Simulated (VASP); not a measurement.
# MnSO4 in VASP: single point with PBEsol+U

Aim: the single point of MnSO4 with PBEsol+U.

Everything below comes from runs of VASP 6.6.1. Logs are shortened: lines on timing, memory, paths and dates and some standing lists are left out, and cuts for length are marked.

**1. The cell of the first run**

The cell holds a repeated cell, 48 atoms: a = 10.622 Å, b = 8.647 Å, c = 9.686 Å, α = 70.56°, β = 50.14°, γ = 59.30°.

**2. Single point, PBEsol+U, collinear spin, antiferromagnetic start**

INCAR reads:

```
PREC     = Accurate       # precision mode
ENCUT    = 520            # plane-wave cutoff, eV
EDIFF    = 1E-6           # SCF threshold, eV
ISMEAR   = 0              # smearing method
SIGMA    = 0.01           # smearing width, eV
LREAL    = Auto         
LASPH    = T              # aspherical terms in the spheres
NELM     = 150            # most SCF steps
ALGO     = Normal         # electronic algorithm
ISIF     = 2              # what is computed and relaxed
LWAVE    = F              # write WAVECAR
LCHARG   = T              # write CHGCAR
ISPIN    = 2              # spin polarisation
MAGMOM   = 5 5 5 5 -5 -5 -5 -5 0 0 0 0 0 0 0 0 0 0 0 0 0 0 0 0 0 0 0 0 0 0 0 0 0 0 0 0 0 0 0 0 0 0 0 0 0 0 0 0 # initial moments
LORBIT   = 11             # projections on sites
NUPDOWN  = 0.0            # fixed moment
LMAXMIX  = 4              # l up to which the mixer works
LDAU     = T              # DFT+U
LDAUTYPE = 2            
LDAUL    = 2 -1 -1        # shell
LDAUU    = 5 0 0          # U, eV
LDAUJ    = 0 0 0        
LDAUPRINT= 1            
GGA      = PS             # functional
LELF     = T              # ELF
LVHAR    = T            
NBANDS   = 206            # bands
```

KPOINTS reads:

```
Automatic mesh
0
Gamma
  1 1 1
```

POSCAR reads:

```
MnSO4
1.0
    0.0000000000      8.1201231900      6.8478951600
    5.2798431200     -0.0000001400      6.8478953300
    5.2798431200      8.1201233300     -0.0000001700
Mn S O
8 8 32
Direct
    0.0000000000      0.0000000000      0.0000000000
    0.0000000000      0.0000000000      0.5000000000
    0.5000000000      0.5000000000      0.0000000000
    0.5000000000      0.5000000000      0.5000000000
    0.2500000000      0.2500000000      0.2500000000
    0.2500000000      0.2500000000      0.7500000000
    0.7500000000      0.7500000000      0.2500000000
    0.7500000000      0.7500000000      0.7500000000
    0.0514950000      0.6985030000      0.3014970000
    0.0514950000      0.6985030000      0.8014970000
    0.5514950000      0.1985030000      0.3014970000
    0.5514950000      0.1985030000      0.8014970000
    0.4485050000      0.8014970000      0.1985030000
    0.4485050000      0.8014970000      0.6985030000
    0.9485050000      0.3014970000      0.1985030000
    0.9485050000      0.3014970000      0.6985030000
    0.0097170000      0.2402850000      0.0284170000
    0.0097170000      0.2402850000      0.5284170000
    0.5097170000      0.7402850000      0.0284170000
    0.5097170000      0.7402850000      0.5284170000
    0.4902830000      0.2597150000      0.4715830000
    0.4902830000      0.2597150000      0.9715830000
    0.9902830000      0.7597150000      0.4715830000
    0.9902830000      0.7597150000      0.9715830000
    0.2215810000      0.5284170000      0.2402850000
    0.2215810000      0.5284170000      0.7402850000
    0.7215810000      0.0284170000      0.2402850000
    0.7215810000      0.0284170000      0.7402850000
    0.2784190000      0.9715830000      0.2597150000
    0.2784190000      0.9715830000      0.7597150000
    0.7784190000      0.4715830000      0.2597150000
    0.7784190000      0.4715830000      0.7597150000
    0.0876330000      0.3424090000      0.1575910000
    0.0876330000      0.3424090000      0.6575910000
    0.5876330000      0.8424090000      0.1575910000
    0.5876330000      0.8424090000      0.6575910000
    0.0924080000      0.8376310000      0.1623690000
    0.0924080000      0.8376310000      0.6623690000
    0.5924080000      0.3376310000      0.1623690000
    0.5924080000      0.3376310000      0.6623690000
    0.4123670000      0.1575910000      0.3424090000
    0.4123670000      0.1575910000      0.8424090000
    0.9123670000      0.6575910000      0.3424090000
    0.9123670000      0.6575910000      0.8424090000
    0.4075920000      0.6623690000      0.3376310000
    0.4075920000      0.6623690000      0.8376310000
    0.9075920000      0.1623690000      0.3376310000
    0.9075920000      0.1623690000      0.8376310000
```

Potentials or basis: VASP PAW PBE potentials, release 64 (Mn_pv, S, O).

The run is started by

```sh
$ cat potpaw_PBE.64/Mn_pv/POTCAR potpaw_PBE.64/S/POTCAR potpaw_PBE.64/O/POTCAR > POTCAR
$ mpirun -np 1 vasp_gam > vasp.out
```

OUTCAR:

```text
PREC = Accurate
   ENCUT = 520
   EDIFF = 1E-6
   ISMEAR = 0
   LREAL = Auto
   LASPH = T
   NELM = 150
   ISIF = 2
   ISPIN = 2
   LORBIT = 11
   NUPDOWN = 0.0
   GGA = PS

 ion  position               nearest neighbor table
   1  0.000  0.000  0.000-  37 2.12  48 2.12  27 2.24  30 2.24  17 2.24  24 2.24
   2  0.000  0.000  0.500-  38 2.12  47 2.12  28 2.24  29 2.24  18 2.24  23 2.24
   3  0.500  0.500  0.000-  39 2.12  46 2.12  25 2.24  32 2.24  19 2.24  22 2.24
   4  0.500  0.500  0.500-  40 2.12  45 2.12  26 2.24  31 2.24  20 2.24  21 2.24
   5  0.250  0.250  0.250-  33 2.12  41 2.12  25 2.24  29 2.24  18 2.24  22 2.24
   6  0.250  0.250  0.750-  34 2.12  42 2.12  26 2.24  30 2.24  17 2.24  21 2.24
   7  0.750  0.750  0.250-  35 2.12  43 2.12  27 2.24  31 2.24  20 2.24  24 2.24
   8  0.750  0.750  0.750-  36 2.12  44 2.12  28 2.24  32 2.24  19 2.24  23 2.24
   9  0.051  0.699  0.301-  43 1.47  37 1.47  25 1.51  23 1.51
  10  0.051  0.699  0.801-  44 1.47  38 1.47  26 1.51  24 1.51
  11  0.551  0.199  0.301-  41 1.47  39 1.47  27 1.51  21 1.51
  12  0.551  0.199  0.801-  42 1.47  40 1.47  28 1.51  22 1.51
  13  0.449  0.801  0.199-  35 1.47  45 1.47  29 1.51  19 1.51
  14  0.449  0.801  0.699-  36 1.47  46 1.47  30 1.51  20 1.51
  15  0.949  0.301  0.199-  33 1.47  47 1.47  31 1.51  17 1.51
  16  0.949  0.301  0.699-  34 1.47  48 1.47  32 1.51  18 1.51
  17  0.010  0.240  0.028-  15 1.51   6 2.24   1 2.24
[... 17 lines left out ...]
  35  0.588  0.842  0.158-  13 1.47   7 2.12
  36  0.588  0.842  0.658-  14 1.47   8 2.12
  37  0.092  0.838  0.162-   9 1.47   1 2.12
  38  0.092  0.838  0.662-  10 1.47   2 2.12
[... 8 lines left out ...]
  47  0.908  0.162  0.338-  15 1.47   2 2.12
  48  0.908  0.162  0.838-  16 1.47   1 2.12

  LATTYP: Found a face centered orthorhombic cell.
 ALAT       =    10.5596862400
 B/A-ratio  =     1.2969884094
 C/A-ratio  =     1.5379478415

  Lattice vectors:

 A1 = (   0.0000000000,   8.1201234700,  -6.8478955000)
 A2 = (   5.2798431200,   8.1201233300,  -0.0000001700)
 A3 = (   5.2798431200,   0.0000001400,  -6.8478953300)

Analysis of symmetry for initial positions (statically):
=====================================================================
 Subroutine PRICEL returns following result:

  LATTYP: Found a base centered orthorhombic cell.
 ALAT       =     5.2798431200
 B/A-ratio  =     1.5379478415
 C/A-ratio  =     1.2969884094
[... 12 lines left out ...]
 Subroutine GETGRP returns: Found  8 space group operations
 (whereof  4 operations were pure point group operations)
 out of a pool of  8 trial point group operations.

The static configuration has the point symmetry C_2h.
 The point group associated with its full space group is D_2h.

Analysis of symmetry for dynamics (positions and initial velocities):
=====================================================================
 Subroutine PRICEL returns following result:

  LATTYP: Found a base centered orthorhombic cell.
 ALAT       =     5.2798431200
 B/A-ratio  =     1.5379478415
 C/A-ratio  =     1.2969884094
[... 12 lines left out ...]
 Subroutine GETGRP returns: Found  8 space group operations
 (whereof  4 operations were pure point group operations)
 out of a pool of  8 trial point group operations.

The dynamic configuration has the point symmetry C_2h.
 The point group associated with its full space group is D_2h.

Analysis of structural, dynamic, and magnetic symmetry:
=====================================================================
 Subroutine PRICEL returns following result:

  LATTYP: Found a base centered orthorhombic cell.
[... 147 lines left out ...]
   AEXX    =    0.0000 exact exchange contribution
   IVDW    =     0    specifies the selected vdW correction
   LEPSILON=     F    determine dielectric tensor
   LRPA    =     F    only Hartree local field effects (RPA)
 spin polarized calculation
 Gauss-broadening in eV      SIGMA  =   0.01
  energy-cutoff  :      520.00
  volume of cell :      587.18
 maximum number of plane-waves:      7875
 NGX is ok and might be reduce to    80
   NGX = 39   NGY = 33   NGZ = 35

 number of electron     344.0000000 magnetization       0.0000000

atom =   1  type =  1  l = 2

 onsite density matrix

spin component  1
[... 248 lines left out ...]
  o =  0.0075  v =  0.0000  0.1629  0.9003  0.0000 -0.4037  0.0000  0.0000  0.0000  0.0000  0.0000      0.0000  0.0000  0.0000  0.0000  0.0000  0.0000  0.0000  0.0000  0.0000  0.0000
  o =  0.0123  v =  0.0000  0.8633  0.0680  0.0000  0.5001  0.0000  0.0000  0.0000  0.0000  0.0000      0.0000  0.0000  0.0000  0.0000  0.0000  0.0000  0.0000  0.0000  0.0000  0.0000
  o =  0.0136  v =  0.9740 -0.0000 -0.0000  0.2264 -0.0000  0.0000  0.0000  0.0000  0.0000  0.0000      0.0000  0.0000  0.0000  0.0000  0.0000  0.0000  0.0000  0.0000  0.0000  0.0000
  o =  0.0487  v = -0.2264  0.0000  0.0000  0.9740  0.0000  0.0000  0.0000  0.0000  0.0000  0.0000      0.0000  0.0000  0.0000  0.0000  0.0000  0.0000  0.0000  0.0000  0.0000  0.0000
  o =  0.0647  v = -0.0000  0.4777 -0.4300  0.0000 -0.7661  0.0000  0.0000  0.0000  0.0000  0.0000      0.0000  0.0000  0.0000  0.0000  0.0000  0.0000  0.0000  0.0000  0.0000  0.0000
  o =  0.9407  v =  0.0000  0.0000  0.0000  0.0000  0.0000 -0.0000 -0.4255 -0.8561  0.0000  0.2934      0.0000  0.0000  0.0000  0.0000  0.0000  0.0000  0.0000  0.0000  0.0000  0.0000
  o =  0.9467  v =  0.0000  0.0000  0.0000  0.0000  0.0000 -0.0000  0.7984 -0.2024 -0.0000  0.5671      0.0000  0.0000  0.0000  0.0000  0.0000  0.0000  0.0000  0.0000  0.0000  0.0000
  o =  0.9479  v =  0.0000  0.0000  0.0000  0.0000  0.0000  0.9789  0.0000 -0.0000  0.2043  0.0000      0.0000  0.0000  0.0000  0.0000  0.0000  0.0000  0.0000  0.0000  0.0000  0.0000
  o =  0.9759  v =  0.0000  0.0000  0.0000  0.0000  0.0000  0.2043  0.0000 -0.0000 -0.9789 -0.0000      0.0000  0.0000  0.0000  0.0000  0.0000  0.0000  0.0000  0.0000  0.0000  0.0000
  o =  0.9819  v =  0.0000  0.0000  0.0000  0.0000  0.0000  0.0000 -0.4261  0.4755 -0.0000  0.7696      0.0000  0.0000  0.0000  0.0000  0.0000  0.0000  0.0000  0.0000  0.0000  0.0000

 number of electron     343.9999950 magnetization      -0.0000000

 Free energy of the ion-electron system (eV)
  ---------------------------------------------------
  ext. energy  EPLUGINS =         0.00000000
  ---------------------------------------------------
  free energy    TOTEN  =      -340.98850344 eV

  energy without entropy =     -340.98850344  energy(sigma->0) =     -340.98850344

 E-fermi :   2.2858     XC(G=0): -10.0941

 val. band max:        2.2148851886   @ k =   0.0000   0.0000   0.0000
 cond. band min:       6.7214154919   @ k =   0.0000   0.0000   0.0000
 fundamental gap:      4.5065303033
 Fermi energy:         2.2857729945

 spin component 1

 k-point     1 :       0.0000    0.0000    0.0000
  band No.  band energies     occupation
      1     -46.1016      1.00000
      2     -46.1016      1.00000
      3     -46.1016      1.00000
      4     -46.1016      1.00000
      5     -46.0940      1.00000
      6     -46.0940      1.00000
[... 176 lines left out ...]
    183       8.2486      0.00000
    184       8.2758      0.00000
 Fermi energy:         2.2857729945

 spin component 2

 k-point     1 :       0.0000    0.0000    0.0000
  band No.  band energies     occupation
      1     -46.1038      1.00000
      2     -46.1038      1.00000
      3     -46.1038      1.00000
      4     -46.1038      1.00000
      5     -46.0961      1.00000
      6     -46.0961      1.00000
[... 176 lines left out ...]
    183       8.2506      0.00000
    184       8.2778      0.00000
 [bands above 184 left out]

------------------------ aborting loop because EDIFF is reached ----------------------------------------

  FORCE on cell =-STRESS in cart. coord.  units (eV):
  Direction    XX          YY          ZZ          XY          YZ          ZX
  --------------------------------------------------------------------------------------
  -------------------------------------------------------------------------------------
  Total       -2.3871984     -4.3651693     -6.0153829     -0.0000000      0.0000002      0.0000000
  in kB       -6.5137088    -11.9107997    -16.4135721     -0.0000000      0.0000006      0.0000000
  external PRESSURE =     -11.6126936 kB  Pullay stress =       0.0000000 kB

 VOLUME and BASIS-vectors are now :
 -----------------------------------------------------------------------------
  energy-cutoff  :      520.00
  volume of cell :      587.18
      direct lattice vectors                 reciprocal lattice vectors
     0.000000000  8.120123190  6.847895160    -0.094699783  0.061575421  0.073015136
     5.279843120 -0.000000140  6.847895330     0.094699783 -0.061575418  0.073015133
     5.279843120  8.120123330 -0.000000170     0.094699783  0.061575418 -0.073015133

 POSITION                                       TOTAL-FORCE (eV/Angst)
 -----------------------------------------------------------------------------------
      0.00000      0.00000      0.00000        -0.000000      0.000000     -0.000000
      2.63992      4.06006     -0.00000        -0.000000      0.000000     -0.000000
      2.63992      4.06006      6.84790        -0.000000      0.000000     -0.000000
      5.27984      8.12012      6.84790        -0.000000      0.000000     -0.000000
      2.63992      4.06006      3.42395        -0.000000      0.000000     -0.000000
      5.27984      8.12012      3.42395        -0.000000      0.000000     -0.000000
[... 40 lines left out ...]
      2.63992     10.11136      7.32698        -0.000000     -0.004337      0.136530
      5.27984     14.17143      7.32698        -0.000000     -0.004337      0.136530
 -----------------------------------------------------------------------------------
    total drift:                                0.000000      0.000000      0.000000

  FREE ENERGIE OF THE ION-ELECTRON SYSTEM (eV)
  ---------------------------------------------------
  free  energy   TOTEN  =      -340.9885034392 eV

  energy  without entropy=     -340.9885034392  energy(sigma->0) =     -340.98850344

 total charge

# of ion       s       p       d       tot
------------------------------------------
    1        0.164   6.146   4.922  11.232
    2        0.164   6.146   4.922  11.232
    3        0.164   6.146   4.922  11.232
    4        0.164   6.146   4.922  11.232
    5        0.164   6.146   4.922  11.232
    6        0.164   6.146   4.922  11.232
[... 40 lines left out ...]
   47        1.575   3.586   0.000   5.161
   48        1.575   3.586   0.000   5.161
--------------------------------------------------
tot         61.335 181.860  39.375 282.570

 magnetization (x)

# of ion       s       p       d       tot
------------------------------------------
    1        0.022   0.020   4.636   4.678
    2        0.022   0.020   4.636   4.678
    3        0.022   0.020   4.636   4.678
    4        0.022   0.020   4.636   4.678
    5       -0.022  -0.020  -4.636  -4.678
    6       -0.022  -0.020  -4.636  -4.678
[... 40 lines left out ...]
   47        0.003   0.002   0.000   0.005
   48        0.003   0.002   0.000   0.005
--------------------------------------------------
tot         -0.000   0.000   0.000   0.000
```

Wall time 17 min (1 thread of AMD EPYC 7R43 (Zen 3), shared host); peak memory 0.94 GiB.

Results:

```
Free energy                                           : -340.9885 eV
Pressure                                              : -1.2 GPa
Largest force                                         : 0.137 eV/Å
Net moment                                            : 0.00 μB per cell
Site moments                                          : Mn +4.68, -4.68 (each value once); S +0.00; O +0.00, -0.01, +0.01 (each value once) μB
Valence electrons inside the program's atomic spheres : Mn 11.23; S 3.49; O 5.14, 5.16 (each value once)
```

Forces on the atoms (eV/Å):
```
Mn   0.000  0.000  0.000
Mn   0.000  0.000  0.000
Mn   0.000  0.000  0.000
Mn   0.000  0.000  0.000
Mn   0.000  0.000  0.000
Mn   0.000  0.000  0.000
Mn   0.000  0.000  0.000
Mn   0.000  0.000  0.000
S    0.000 -0.048  0.000
S    0.000 -0.048  0.000
S    0.000 -0.048  0.000
S    0.000 -0.048  0.000
S    0.000  0.048  0.000
S    0.000  0.048  0.000
S    0.000  0.048  0.000
S    0.000  0.048  0.000
O   -0.011  0.039  0.000
O   -0.011  0.039  0.000
O   -0.011  0.039  0.000
O   -0.011  0.039  0.000
O    0.011 -0.039  0.000
O    0.011 -0.039  0.000
O    0.011 -0.039  0.000
O    0.011 -0.039  0.000
O   -0.011 -0.039  0.000
O   -0.011 -0.039  0.000
O   -0.011 -0.039  0.000
O   -0.011 -0.039  0.000
O    0.011  0.039  0.000
O    0.011  0.039  0.000
O    0.011  0.039  0.000
O    0.011  0.039  0.000
O    0.000 -0.004 -0.137
O    0.000 -0.004 -0.137
O    0.000 -0.004 -0.137
O    0.000 -0.004 -0.137
O    0.000  0.004 -0.137
O    0.000  0.004 -0.137
O    0.000  0.004 -0.137
O    0.000  0.004 -0.137
O    0.000  0.004  0.137
O    0.000  0.004  0.137
O    0.000  0.004  0.137
O    0.000  0.004  0.137
O    0.000 -0.004  0.137
O    0.000 -0.004  0.137
O    0.000 -0.004  0.137
O    0.000 -0.004  0.137
```

Eigenvalues of the final occupation matrices:
| site | spin | trace | eigenvalues |
| --- | --- | --- | --- |
| site 1 d | 1 | 4.79 | 0.94 0.95 0.95 0.98 0.98 |
| site 1 d | 2 | 0.15 | 0.01 0.01 0.01 0.05 0.06 |
| site 2 d | 1 | 4.79 | 0.94 0.95 0.95 0.98 0.98 |
| site 2 d | 2 | 0.15 | 0.01 0.01 0.01 0.05 0.06 |
| site 3 d | 1 | 4.79 | 0.94 0.95 0.95 0.98 0.98 |
| site 3 d | 2 | 0.15 | 0.01 0.01 0.01 0.05 0.06 |
| site 4 d | 1 | 4.79 | 0.94 0.95 0.95 0.98 0.98 |
| site 4 d | 2 | 0.15 | 0.01 0.01 0.01 0.05 0.06 |
| site 5 d | 1 | 0.15 | 0.01 0.01 0.01 0.05 0.06 |
| site 5 d | 2 | 4.79 | 0.94 0.95 0.95 0.98 0.98 |
| site 6 d | 1 | 0.15 | 0.01 0.01 0.01 0.05 0.06 |
| site 6 d | 2 | 4.79 | 0.94 0.95 0.95 0.98 0.98 |

Caveat: the k points lie up to 0.85 Å⁻¹ apart; the PAW data sets were made with another functional, which shifts forces and pressure a little; the total moment is fixed, so each spin has its own Fermi level.
